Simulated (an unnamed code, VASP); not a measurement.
# SnS2 (Berndtite-2T): VASP beside the unnamed code, part 2 of 2

One calculation is typed for both programs; each brings its own data sets. How far apart do they land? The cell is taken from a series of runs on this material, whose earlier steps may have relaxed, scaled, displaced or heated it; both programs get it as it stands.

VASP 6.6.1 and the unnamed code.

So far: The starting structure; the unnamed code: zone-centre phonons, PBEsol; VASP: zone-centre phonons, PBEsol.

### 3. VASP: zone-centre phonons, PBEsol (continued)

Level of this step: PBEsol; plane waves and PAW (Sn_d, S) (VASP).

Numbers of over 12 decimals in the logs are rounded to 6 here.

From OUTCAR (step 3):

```text
ion  position               nearest neighbor table
   1  0.000  0.000  0.000-   2 2.57   3 2.57   3 2.57   2 2.57   3 2.57   2 2.57
   2  0.333  0.667  0.243-   1 2.57   1 2.57   1 2.57
   3  0.667  0.333  0.757-   1 2.57   1 2.57   1 2.57

  LATTYP: Found a hexagonal cell.
 ALAT       =     3.6509775826
 C/A-ratio  =     1.6625423422

 Subroutine GETGRP returns: Found 12 space group operations
 (whereof 12 operations were pure point group operations)

The static configuration has the point symmetry D_3d.

 Found     43 irreducible k-points:

   k-points           NKPTS =     43   k-points in BZ     NKDIM =     43   number of bands    NBANDS=     19

   dimension x,y,z NGX =    28 NGY =   28 NGZ =   48
   dimension x,y,z NGXF=    56 NGYF=   56 NGZF=   96

   ENCUT  =  500.0 eV  36.75 Ry    6.06 a.u.   6.66  6.66 11.07*2*pi/ulx,y,z

   NELECT =      26.0000    total number of electrons

 k-points in reciprocal lattice and weights: Automatic mesh
   0.00000000  0.00000000  0.00000000       0.003
   0.11111111  0.00000000  0.00000000       0.019
   0.22222222  0.00000000  0.00000000       0.019
   0.33333333  0.00000000  0.00000000       0.019
   0.44444444  0.00000000  0.00000000       0.019
   0.11111111  0.11111111  0.00000000       0.019
   0.22222222  0.11111111  0.00000000       0.037
   0.33333333  0.11111111  0.00000000       0.037
   0.44444444  0.11111111  0.00000000       0.019
[...]
0.33333333  0.22222222  0.50000000       0.037
   0.33333333  0.33333333  0.50000000       0.006

 average (electrostatic) potential at core
       1-101.9302       2 -86.1994       3 -86.1994

  Total       -0.0344656     -0.0344656     -0.0234597     -0.0000000      0.0000000      0.0000000
  in kB       -0.7880724     -0.7880724     -0.5364157     -0.0000000      0.0000000      0.0000000
  external PRESSURE =      -0.7041869 kB  Pullay stress =       0.0000000 kB

  energy-cutoff  :      500.00
  volume of cell :       70.07
      direct lattice vectors                 reciprocal lattice vectors
     3.650977583  0.000000000  0.000000000     0.273899244  0.158135802  0.000000000
    -1.825488791  3.161839335  0.000000000     0.000000000  0.316271605  0.000000000
     0.000000000  0.000000000  6.069904821     0.000000000  0.000000000  0.164747229

 POSITION                                       TOTAL-FORCE (eV/Angst)
 -----------------------------------------------------------------------------------
      0.00000      0.00000      0.00000        -0.000000      0.000000      0.000000
     -0.00000      2.10789      1.47394         0.000000     -0.000000      0.000300
      1.82549      1.05395      4.59596         0.000000      0.000000     -0.000300
 -----------------------------------------------------------------------------------
    total drift:                               -0.000000      0.000000      0.000000

 Eigenvectors and eigenvalues of the dynamical matrix
 ----------------------------------------------------

   1 f  =   10.192407 THz    64.040785 2PiTHz  339.982117 cm-1    42.152391 meV
             X         Y         Z           dx          dy          dz
      0.000000  0.000000  0.000000    -0.000000    0.000000   -0.592353
     -0.000000  2.107893  1.473940    -0.000000    0.000000    0.569701
      1.825489  1.053946  4.595965     0.000000   -0.000000    0.569701

   2 f  =    9.116624 THz    57.281441 2PiTHz  304.097857 cm-1    37.703312 meV
             X         Y         Z           dx          dy          dz
      0.000000  0.000000  0.000000    -0.000000    0.000000   -0.000000
     -0.000000  2.107893  1.473940    -0.000000    0.000000    0.707107
      1.825489  1.053946  4.595965     0.000000   -0.000000   -0.707107

   3 f  =    6.077608 THz    38.186736 2PiTHz  202.727177 cm-1    25.134955 meV
             X         Y         Z           dx          dy          dz
      0.000000  0.000000  0.000000     0.000007    0.592490   -0.000000
     -0.000000  2.107893  1.473940    -0.000007   -0.569630   -0.000000
      1.825489  1.053946  4.595965    -0.000007   -0.569630    0.000000

   4 f  =    6.077608 THz    38.186736 2PiTHz  202.727177 cm-1    25.134955 meV
             X         Y         Z           dx          dy          dz
      0.000000  0.000000  0.000000    -0.592490    0.000007    0.000000
     -0.000000  2.107893  1.473940     0.569630   -0.000007   -0.000000
      1.825489  1.053946  4.595965     0.569630   -0.000007    0.000000

   5 f  =    5.964124 THz    37.473693 2PiTHz  198.941747 cm-1    24.665622 meV
             X         Y         Z           dx          dy          dz
      0.000000  0.000000  0.000000     0.000000   -0.000000   -0.000000
     -0.000000  2.107893  1.473940     0.000002    0.707107   -0.000000
      1.825489  1.053946  4.595965    -0.000002   -0.707107    0.000000

   6 f  =    5.964124 THz    37.473693 2PiTHz  198.941747 cm-1    24.665622 meV
             X         Y         Z           dx          dy          dz
      0.000000  0.000000  0.000000     0.000000   -0.000000    0.000000
     -0.000000  2.107893  1.473940    -0.707107    0.000002   -0.000000
      1.825489  1.053946  4.595965     0.707107   -0.000002    0.000000

   7 f/i=    0.001396 THz     0.008774 2PiTHz    0.046581 cm-1     0.005775 meV
             X         Y         Z           dx          dy          dz
      0.000000  0.000000  0.000000     0.000000   -0.000000    0.805679
     -0.000000  2.107893  1.473940     0.000000   -0.000000    0.418857
      1.825489  1.053946  4.595965     0.000000   -0.000000    0.418857

   8 f/i=    0.001868 THz     0.011737 2PiTHz    0.062310 cm-1     0.007725 meV
             X         Y         Z           dx          dy          dz
      0.000000  0.000000  0.000000    -0.650307    0.475454    0.000000
     -0.000000  2.107893  1.473940    -0.338203    0.247267    0.000000
      1.825489  1.053946  4.595965    -0.338203    0.247267    0.000000

   9 f/i=    0.001868 THz     0.011737 2PiTHz    0.062310 cm-1     0.007725 meV
             X         Y         Z           dx          dy          dz
      0.000000  0.000000  0.000000     0.475454    0.650307    0.000000
     -0.000000  2.107893  1.473940     0.247267    0.338203    0.000000
      1.825489  1.053946  4.595965     0.247267    0.338203    0.000000

 ELASTIC MODULI CONTR FROM IONIC RELAXATION (kBar)
 Direction    XX          YY          ZZ          XY          YZ          ZX
 --------------------------------------------------------------------------------
 XX        -201.1452   -195.0371   -449.2392     -0.0000     29.3385      0.0000
 YY        -195.0371   -201.1452   -449.2392     -0.0000    -29.3385      0.0000
 ZZ        -449.2392   -449.2392  -1018.8029     -0.0000      0.0000      0.0000
 XY          -0.0000     -0.0000     -0.0000     -3.0541      0.0000     36.3541
 YZ          29.3385    -29.3385      0.0000      0.0000   -281.8337     -0.0000
 ZX           0.0000      0.0000      0.0000     36.3541     -0.0000   -432.7388
 --------------------------------------------------------------------------------
```

### 4. Differences

Known differences besides the potentials themselves: fixed occupations in the unnamed code, narrow Gaussian smearing in VASP; the cutoff is 340 eV in the unnamed code and 500 eV in VASP; the unnamed code makes its cores anew for this functional, VASP keeps those of its PBE data sets; the unnamed code's log warns that its cutoff lies below the recommended one. Total energies have different zeros and are not compared.

Both answers:

```csv
quantity,unnamed code,VASP,difference
optical mode 1 to 2 (cm⁻¹),200.3,198.9,+0.68 %
optical mode 3 to 4 (cm⁻¹),204.1,202.7,+0.68 %
optical mode 5 (cm⁻¹),304.1,304.1,-0.01 %
optical mode 6 (cm⁻¹),339.3,340.0,-0.20 %
```

Modes are paired by rising frequency, not by their patterns, so a pair may set unlike modes beside each other; they are those without the splitting of longitudinal modes.

### 5. Summary of results

| Quantity | Value |
| --- | --- |
| r.m.s. difference of the optical zone-centre modes, each program's sorted by frequency (zone-centre phonons, PBEsol) | 1.1 cm⁻¹ |
| difference in optical mode 1 to 2 (zone-centre phonons, PBEsol) | +0.7 % |

What this shows: The r.m.s. difference of the optical zone-centre modes, each program's sorted by frequency is 1.1 cm⁻¹ (zone-centre phonons, PBEsol). Among the rows given in per cent, the largest difference of the zone-centre phonons, PBEsol pair is in optical mode 1 to 2, +0.7 %. How closely two codes agree says nothing of how well the functional describes the real material.

Measured cost of the runs behind these results (DFPT phonons, PBEsol, SnS2, 3 atoms, k-mesh 9×9×4), on shared hosts:

| program | cutoff | hardware | wall time |
| --- | --- | --- | --- |
| VASP | 500 eV | 2 MPI ranks of Intel Xeon Platinum 8375C at 2.90GHz (Ice Lake) | not given |
| unnamed code | 340 eV | 4 threads of Arm Neoverse V2 | 7.5 s |

[Lines on the potential files, build, host, timing and source positions are cut from VASP's logs without a mark.]

[Logs are printed without paths, hosts, clocks, repeated set-up lines and the standing remarks that a program may print on its own settings, such as how far it seeks lower states.]

[Hosts, paths, dates, database ids (printed as entryN), source tags and the programs' standing remarks are cut or masked in the printed files.]

[VASP runs that did not converge can be left out without a line of their own.]
